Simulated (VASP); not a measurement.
# SrGaSnH (P3m1) in VASP: G0W0 quasiparticle levels with r2SCAN

Aim: the G0W0 quasiparticle levels of SrGaSnH with r2SCAN.

Program: VASP 6.6.1. These are calculated values, not measurements. Logs are shortened: lines on timing, memory, paths and dates and some standing lists are left out, and cuts for length are marked.

### Step 1. The cell of the first run

The structure is trigonal, space group P3m1 (No. 156). The conventional cell has a = 4.449 Å, b = 4.449 Å, c = 5.150 Å, α = 90.00°, β = 90.00°, γ = 120.00°. Within 3.5 Å of Sr (site symmetry 3m) lie 3 H at 2.59 Å and 3 Ga at 3.30 Å and 3 Sn at 3.47 Å. Ga (site symmetry 3m) has 1 H at 1.71 Å within 2.3 Å. Within 3.9 Å of Sn (site symmetry 3m) lie 3 Ga at 2.67 Å and 6 Sr at 3.47 to 3.81 Å and 6 H at 3.56 to 3.72 Å. H (site symmetry 3m) has 1 Ga at 1.71 Å within 2.3 Å.

### Step 2. G0W0 quasiparticle levels, r2SCAN

POSCAR reads:

```
SrGaSnH
1.0
    4.4492801616      0.0000000000      0.0000000000
   -2.2246400808      3.8531896485      0.0000000000
    0.0000000000      0.0000000000      5.1496251761
Sr Ga Sn H
1 1 1 1
Direct
    0.0000000000      0.0000000000      1.0021002355
    0.6666666667      0.3333333333      0.5996657626
    0.3333333333      0.6666666667      0.4551265880
    0.6666666667      0.3333333333      0.9324094139
```

INCAR.step1 reads:

```
SYSTEM = SrGaSnH
PREC     = Accurate       ! precision mode
ENCUT    = 500            ! plane-wave cutoff, eV
EDIFF    = 1E-8           ! SCF threshold, eV
ISMEAR   = 0              ! smearing method
SIGMA    = 0.01           ! smearing width, eV
LREAL    = .FALSE.        ! projectors in reciprocal space
LASPH    = .TRUE.         ! aspherical terms in the spheres
NELM     = 100            ! most SCF steps
ALGO     = Normal         ! electronic algorithm
LWAVE    = .TRUE.         ! write WAVECAR
LCHARG   = .FALSE.        ! write CHGCAR
METAGGA  = R2SCAN         ! meta-GGA
LMIXTAU  = .TRUE.
```

INCAR.step2 reads:

```
SYSTEM = SrGaSnH
PREC     = Accurate       ! precision mode
ENCUT    = 500            ! plane-wave cutoff, eV
EDIFF    = 1E-8           ! SCF threshold, eV
ISMEAR   = 0              ! smearing method
SIGMA    = 0.01           ! smearing width, eV
LREAL    = .FALSE.        ! projectors in reciprocal space
LASPH    = .TRUE.         ! aspherical terms in the spheres
NELM     = 1              ! most SCF steps
ALGO     = Exact          ! electronic algorithm
LWAVE    = .TRUE.         ! write WAVECAR
LCHARG   = .FALSE.        ! write CHGCAR
METAGGA  = R2SCAN         ! meta-GGA
LMIXTAU  = .TRUE.       
NBANDS   = 162            ! bands
LOPTICS  = .TRUE.         ! frequency-dependent dielectric function
ISTART   = 1
```

INCAR.step3 reads:

```
SYSTEM = SrGaSnH
PREC     = Accurate       ! precision mode
ENCUT    = 500            ! plane-wave cutoff, eV
EDIFF    = 1E-8           ! SCF threshold, eV
ISMEAR   = 0              ! smearing method
SIGMA    = 0.01           ! smearing width, eV
LREAL    = .FALSE.        ! projectors in reciprocal space
LASPH    = .TRUE.         ! aspherical terms in the spheres
ALGO     = EVGW0          ! electronic algorithm
LWAVE    = .FALSE.        ! write WAVECAR
LCHARG   = .FALSE.        ! write CHGCAR
METAGGA  = R2SCAN         ! meta-GGA
LMIXTAU  = .TRUE.       
NELMGW   = 1            
NBANDS   = 162            ! bands
ENCUTGW  = 80.0           ! cutoff of the response function
NOMEGA   = 96             ! frequency points
PRECFOCK = Fast         
ISTART   = 1            
NBANDSGW = 27           
OMEGAMAX = 20
```

KPOINTS reads:

```
Automatic mesh
0
G
  6 6 4
  0 0 0
```

Potentials or basis: VASP PAW PBE potentials, release 64 (Sr_sv_GW, Ga_d_GW, Sn_d_GW, H_GW).

Started as:

```
cat potpaw_PBE.64/Sr_sv_GW/POTCAR potpaw_PBE.64/Ga_d_GW/POTCAR potpaw_PBE.64/Sn_d_GW/POTCAR potpaw_PBE.64/H_GW/POTCAR > POTCAR
cp INCAR.step1 INCAR
mpirun -np 1 vasp_std > vasp.out
cp INCAR.step2 INCAR
mpirun -np 1 vasp_std > vasp.out
cp INCAR.step3 INCAR
mpirun -np 1 vasp_std > vasp.out
```

OUTCAR:

```text
SYSTEM = SrGaSnH
   PREC = Accurate
   ENCUT = 500
   EDIFF = 1E-8
   ISMEAR = 0
   LREAL = .FALSE.
   LASPH = .TRUE.
   METAGGA = R2SCAN
   NELMGW = 1
   ENCUTGW = 80.0
   PRECFOCK = Fast
   ISTART = 1

 ion  position               nearest neighbor table
   1  0.000  0.000  0.002-
   2  0.667  0.333  0.600-   4 1.71   3 2.67   3 2.67   3 2.67
   3  0.333  0.667  0.455-   2 2.67   2 2.67   2 2.67
   4  0.667  0.333  0.932-   2 1.71

  LATTYP: Found a hexagonal cell.
 ALAT       =     4.4492801616
 C/A-ratio  =     1.1574063644

  Lattice vectors:

 A1 = (   4.4492801616,   0.0000000000,   0.0000000000)
 A2 = (  -2.2246400808,   3.8531896485,   0.0000000000)
 A3 = (   0.0000000000,   0.0000000000,   5.1496251761)

Analysis of symmetry for initial positions (statically):
=====================================================================
 Subroutine PRICEL returns:
 Original cell was already a primitive cell.

 Routine SETGRP: Setting up the symmetry group for a
 hexagonal supercell.

 Subroutine GETGRP returns: Found  6 space group operations
 (whereof  6 operations were pure point group operations)
 out of a pool of 24 trial point group operations.

The static configuration has the point symmetry C_3v.

Analysis of symmetry for dynamics (positions and initial velocities):
=====================================================================
 Subroutine PRICEL returns:
 Original cell was already a primitive cell.

 Routine SETGRP: Setting up the symmetry group for a
 hexagonal supercell.

 Subroutine GETGRP returns: Found  6 space group operations
 (whereof  6 operations were pure point group operations)
 out of a pool of 24 trial point group operations.

The dynamic configuration has the point symmetry C_3v.

 Subroutine INISYM returns: Found  6 space group operations
 (whereof  6 operations are pure point group operations),
 and found     1 'primitive' translations

----------------------------------------------------------------------------------------

                                     Primitive cell

  volume of cell :      88.2848

  direct lattice vectors                    reciprocal lattice vectors
     4.449280162  0.000000000  0.000000000     0.224755458  0.129762624  0.000000000
    -2.224640081  3.853189648  0.000000000     0.000000000  0.259525248  0.000000000
     0.000000000  0.000000000  5.149625176     0.000000000  0.000000000  0.194188891

  length of vectors
     4.449280162  4.449280162  5.149625176     0.259525248  0.259525248  0.194188891

  position of ions in fractional coordinates (direct lattice)
     0.000000000  0.000000000  0.002100236
     0.666666667  0.333333333  0.599665763
     0.333333333  0.666666667  0.455126588
     0.666666667  0.333333333  0.932409414

  ion indices of the primitive-cell ions
   primitive index   ion index
                 1           1
                 2           2
                 3           3
                 4           4

----------------------------------------------------------------------------------------

 KPOINTS: Automatic mesh

Automatic generation of k-mesh.
 Grid dimensions read from file:
 generate k-points for:    6    6    4

 Generating k-lattice:

  Cartesian coordinates                     Fractional coordinates (reciprocal lattice)
     0.037459243  0.021627104  0.000000000     0.166666667  0.000000000  0.000000000
     0.000000000  0.043254208  0.000000000     0.000000000  0.166666667  0.000000000
     0.000000000  0.000000000  0.048547223     0.000000000  0.000000000  0.250000000

  Length of vectors
     0.043254208  0.043254208  0.048547223

  Shift w.r.t. Gamma in fractional coordinates (k-lattice)
     0.000000000  0.000000000  0.000000000

 Subroutine IBZKPT returns following result:
 ===========================================

 Found     24 irreducible k-points:

 Following reciprocal coordinates:
            Coordinates               Weight
  0.000000  0.000000  0.000000      1.000000
  0.166667 -0.000000  0.000000      6.000000
  0.333333  0.000000  0.000000      6.000000
  0.500000  0.000000  0.000000      3.000000
  0.166667  0.166667  0.000000      6.000000
  0.333333  0.166667  0.000000     12.000000
[... 16 lines left out ...]
  0.333333  0.166667  0.500000     12.000000
  0.333333  0.333333  0.500000      2.000000
   k-points           NKPTS =     24   k-points in BZ     NKDIM =    144   number of bands    NBANDS=    162
   number of dos      NEDOS =    301   number of ions     NIONS =      4
   total plane-waves  NPLWV =  40960
   dimension x,y,z NGX =    32 NGY =   32 NGZ =   40
   dimension x,y,z NGXF=    64 NGYF=   64 NGZF=   80
   ions per type =               1   1   1   1
   NGX,Y,Z   is equivalent  to a cutoff of  11.96, 11.96, 12.91 a.u.
   NGXF,Y,Z  is equivalent  to a cutoff of  23.91, 23.91, 25.83 a.u.
 SYSTEM =  SrGaSnH
   PREC   = accura    normal or accurate (medium, high low for compatibility)
   ISTART =      1    job   : 0-new  1-cont  2-samecut
   ICHARG =      0    charge: 1-file 2-atom 10-const
   ISPIN  =      1    spin polarized calculation?
   LNONCOLLINEAR =      F non collinear calculations
   LSORBIT =      F    spin-orbit coupling
   LASPH  =      T    aspherical Exc in radial PAW
   ENCUT  =  500.0 eV  36.75 Ry    6.06 a.u.   8.11  8.11  9.39*2*pi/ulx,y,z
   NELM   =     60;   NELMIN=  2; NELMDL=  0     # of ELM steps
   EDIFF  = 0.1E-07   stopping-criterion for ELM
   LREAL  =      F    real-space projection
   EDIFFG = 0.1E-06   stopping-criterion for IOM
   NSW    =      0    number of steps for IOM
   IBRION =     -1    ionic relax: 0-MD 1-quasi-New 2-CG
   NFREE  =      0    steps in history (QN), initial steepest desc. (CG)
   ISIF   =      0    stress and relaxation
   ISYM   =      3    0-nonsym 1-usesym 2-fastsym
   POTIM  = 0.5000    time-step for ionic-motion
   TEBEG  =    0.0;   TEEND  =   0.0 temperature during run
   PSTRESS=    0.0 pullay stress
   NELECT =      38.0000    total number of electrons
   NUPDOWN=      -1.0000    fix difference up-down
   EMIN   =  10.00;   EMAX   =-10.00  energy-range for DOS
   EFERMI =   0.00;   METHOD = LEGACY
   ISMEAR =     0;   SIGMA  =   0.01  broadening in eV -4-tet -1-fermi 0-gaus
   EFERMI_NEDOS =   21; number of points for ismear=-14 and -15
   IALGO  =     38    algorithm
   IMIX   =      4    mixing-type and parameters
     AMIX     =   0.40;   BMIX     =  1.00
     AMIX_MAG =   1.60;   BMIX_MAG =  1.00
  volume/ion in A,a.u.               =      22.07       148.94
  Fermi-wavevector in a.u.,A,eV,Ry     =   1.236063  2.335821 20.787701  1.527853
  Thomas-Fermi vector in A             =   2.370687
   LORBIT       =      0    0 simple, 1 ext, 2 COOP (PROOUT), +10 PAW based schemes
   METAGGA = R2SCAN    functional components
   LHFCALC =     T    Hartree Fock is set to
   PRECFOCK=fast      Normal, Fast or Accurate (Low or Medium for compatibility)
   ENCUT4O =  -1.0   cutoff for four orbital integrals eV
   NKREDX  =     1    reduce k-point grid by
   NKREDY  =     1    reduce k-point grid by
   NKREDZ  =     1    reduce k-point grid by
   AEXX    =    1.0000 exact exchange contribution
   HFSCREEN=    0.0000 screening length (either q_TF or 0.3 A-1)
   HFSCREENC=   0.0000 screening length for correlation (either q_TF or 0.3 A-1)
   ENCUTFOCK=  -1.0 apply spherical cutoff to Coloumb kernel
   IVDW    =     0    specifies the selected vdW correction
   LEPSILON=     F    determine dielectric tensor
   LRPA    =     F    only Hartree local field effects (RPA)
   LRPAFORCE           =     F    calculate RPA forces
   ENCUTGW             =  80.0    cutoff for response function in eV
   ENCUTGWSOFT         =  64.0    soft cutoff for Coulomb kernel in GW response function in eV
   ENCUTLF             =  -1.0    cutoff for local field effects
   NELMGW              =     1    number of iterations in solving QP/BSE equation
   NELMHF              =     1    number of iterations in the inner HF iteration
   NKREDLFX            =     1    NKREDLFY  =   1   NKREDLFZ  =   1
 non-spin polarized calculation
 Gauss-broadening in eV      SIGMA  =   0.01
  energy-cutoff  :      500.00
  volume of cell :       88.28
 maximum number of plane-waves:      2257
  NGX = 18; NGY = 18; NGZ = 20
   NGX = 17   NGY = 17   NGZ = 19
 maximum number of plane-waves:       152
 NGX is ok and might be reduce to    14

 QP shifts <psi_nk| G(iteration)W_0 |psi_nk>: iteration 1
 for sc-GW calculations column KS-energies equals QP-energies in previous step
 and V_xc(KS)=  KS-energies - (<T + V_ion + V_H > + <T+V_H+V_ion>^1  + <V_x>^1)

 k-point   1 :       0.0000    0.0000    0.0000
  band No.  KS-energies  QP-energies   sigma(KS)   V_xc(KS)     V^pw_x(r,r')   Z            occupation Imag(sigma)

      1     -32.7076     -32.7489     -18.8178     -18.7432     -28.9382       0.5551       2.0000       0.5137
      2     -17.1389     -18.8312     -20.7963     -18.3323     -27.0530       0.6868       2.0000       0.3833
      3     -17.1389     -18.8312     -20.7963     -18.3323     -27.0530       0.6868       2.0000       0.3833
      4     -17.0549     -18.7554     -20.8185     -18.3493     -27.0709       0.6887       2.0000       0.3566
      5     -17.0549     -18.7554     -20.8185     -18.3493     -27.0709       0.6887       2.0000       0.3566
      6     -17.0437     -18.7159     -20.8027     -18.3395     -27.0591       0.6788       2.0000       0.3701
[... 19 lines left out ...]
     26       9.0026       9.3445     -10.1939     -10.6520      -5.7194       0.7462       0.0000      -0.1219
     27       9.0026       9.3445     -10.1939     -10.6520      -5.7194       0.7462       0.0000      -0.1219

 k-point   2 :       0.1667   -0.0000    0.0000
  band No.  KS-energies  QP-energies   sigma(KS)   V_xc(KS)     V^pw_x(r,r')   Z            occupation Imag(sigma)

      1     -32.7059     -32.7471     -18.8192     -18.7452     -28.9390       0.5559       2.0000       0.5152
      2     -17.1400     -18.8279     -20.7912     -18.3306     -27.0510       0.6860       2.0000       0.3837
      3     -17.1361     -18.8289     -20.8013     -18.3366     -27.0579       0.6868       2.0000       0.3797
      4     -17.0567     -18.7447     -20.8142     -18.3456     -27.0671       0.6838       2.0000       0.3577
      5     -17.0546     -18.7572     -20.8182     -18.3490     -27.0695       0.6895       2.0000       0.3564
      6     -17.0420     -18.7182     -20.8077     -18.3422     -27.0622       0.6799       2.0000       0.3679
[... 19 lines left out ...]
     26       9.7520       9.9959      -9.9276     -10.2571      -5.2145       0.7400       0.0000      -0.1703
     27       9.9956      10.2300     -10.2848     -10.6002      -5.6832       0.7434       0.0000      -0.1808

 k-point   3 :       0.3333    0.0000    0.0000
  band No.  KS-energies  QP-energies   sigma(KS)   V_xc(KS)     V^pw_x(r,r')   Z            occupation Imag(sigma)

      1     -32.7027     -32.7433     -18.8219     -18.7491     -28.9405       0.5579       2.0000       0.5181
      2     -17.1422     -18.8176     -20.7807     -18.3271     -27.0469       0.6828       2.0000       0.3852
      3     -17.1305     -18.8292     -20.8105     -18.3452     -27.0671       0.6891       2.0000       0.3728
      4     -17.0602     -18.7396     -20.8044     -18.3385     -27.0583       0.6810       2.0000       0.3603
      5     -17.0541     -18.7580     -20.8194     -18.3488     -27.0685       0.6897       2.0000       0.3559
      6     -17.0385     -18.7203     -20.8168     -18.3478     -27.0684       0.6812       2.0000       0.3624
[... 614 lines left out ...]
      1     -32.7008     -32.7412     -18.8238     -18.7517     -28.9413       0.5614       2.0000       0.5207
      2     -17.1410     -18.8183     -20.7816     -18.3286     -27.0476       0.6837       2.0000       0.3833
      3     -17.1306     -18.8238     -20.8067     -18.3445     -27.0655       0.6876       2.0000       0.3724
      4     -17.0598     -18.7432     -20.8039     -18.3388     -27.0574       0.6829       2.0000       0.3611
      5     -17.0560     -18.7490     -20.8143     -18.3448     -27.0625       0.6856       2.0000       0.3572
      6     -17.0343     -18.7336     -20.8241     -18.3550     -27.0736       0.6882       2.0000       0.3566
[... 19 lines left out ...]
     26      10.3545      10.5914     -10.1445     -10.4639      -5.3989       0.7418       0.0000      -0.2105
     27      10.8813      11.2716     -10.5964     -11.1288      -5.5901       0.7331       0.0000      -0.2525

 k-point  24 :       0.3333    0.3333    0.5000
  band No.  KS-energies  QP-energies   sigma(KS)   V_xc(KS)     V^pw_x(r,r')   Z            occupation Imag(sigma)

      1     -32.7000     -32.7405     -18.8247     -18.7526     -28.9416       0.5622       2.0000       0.5215
      2     -17.1355     -18.8220     -20.7933     -18.3368     -27.0564       0.6865       2.0000       0.3770
      3     -17.1355     -18.8220     -20.7933     -18.3368     -27.0564       0.6865       2.0000       0.3770
      4     -17.0603     -18.7358     -20.8001     -18.3369     -27.0532       0.6802       2.0000       0.3606
      5     -17.0559     -18.7525     -20.8167     -18.3455     -27.0645       0.6866       2.0000       0.3582
      6     -17.0335     -18.7342     -20.8255     -18.3560     -27.0744       0.6887       2.0000       0.3555
[... 19 lines left out ...]
     26      10.8784      10.8458      -9.8577      -9.8143      -5.1265       0.7495       0.0000      -0.2684
     27      11.4560      11.6434      -9.9764     -10.2268      -4.9852       0.7483       0.0000      -0.3001
```

Run time: 2.7 h. Hardware: 1 thread of Intel Xeon 6975P-C (Granite Rapids), shared host; peak memory 2.6 GiB.

Results:

```yaml
Quasiparticle_gap: 0.96 eV
Least_direct_quasiparticle_gap: 1.40 eV
Band_gap_of_the_starting_levels_on_the_mesh: 0.76 eV
Least_direct_gap_of_the_starting_levels_on_the_mesh: 0.90 eV
```

Caveat: bands, screening cutoff and mesh are small and nothing is extrapolated, so the quasiparticle values aren't converged; spin-orbit coupling is left out, which moves the levels of the heavy elements.
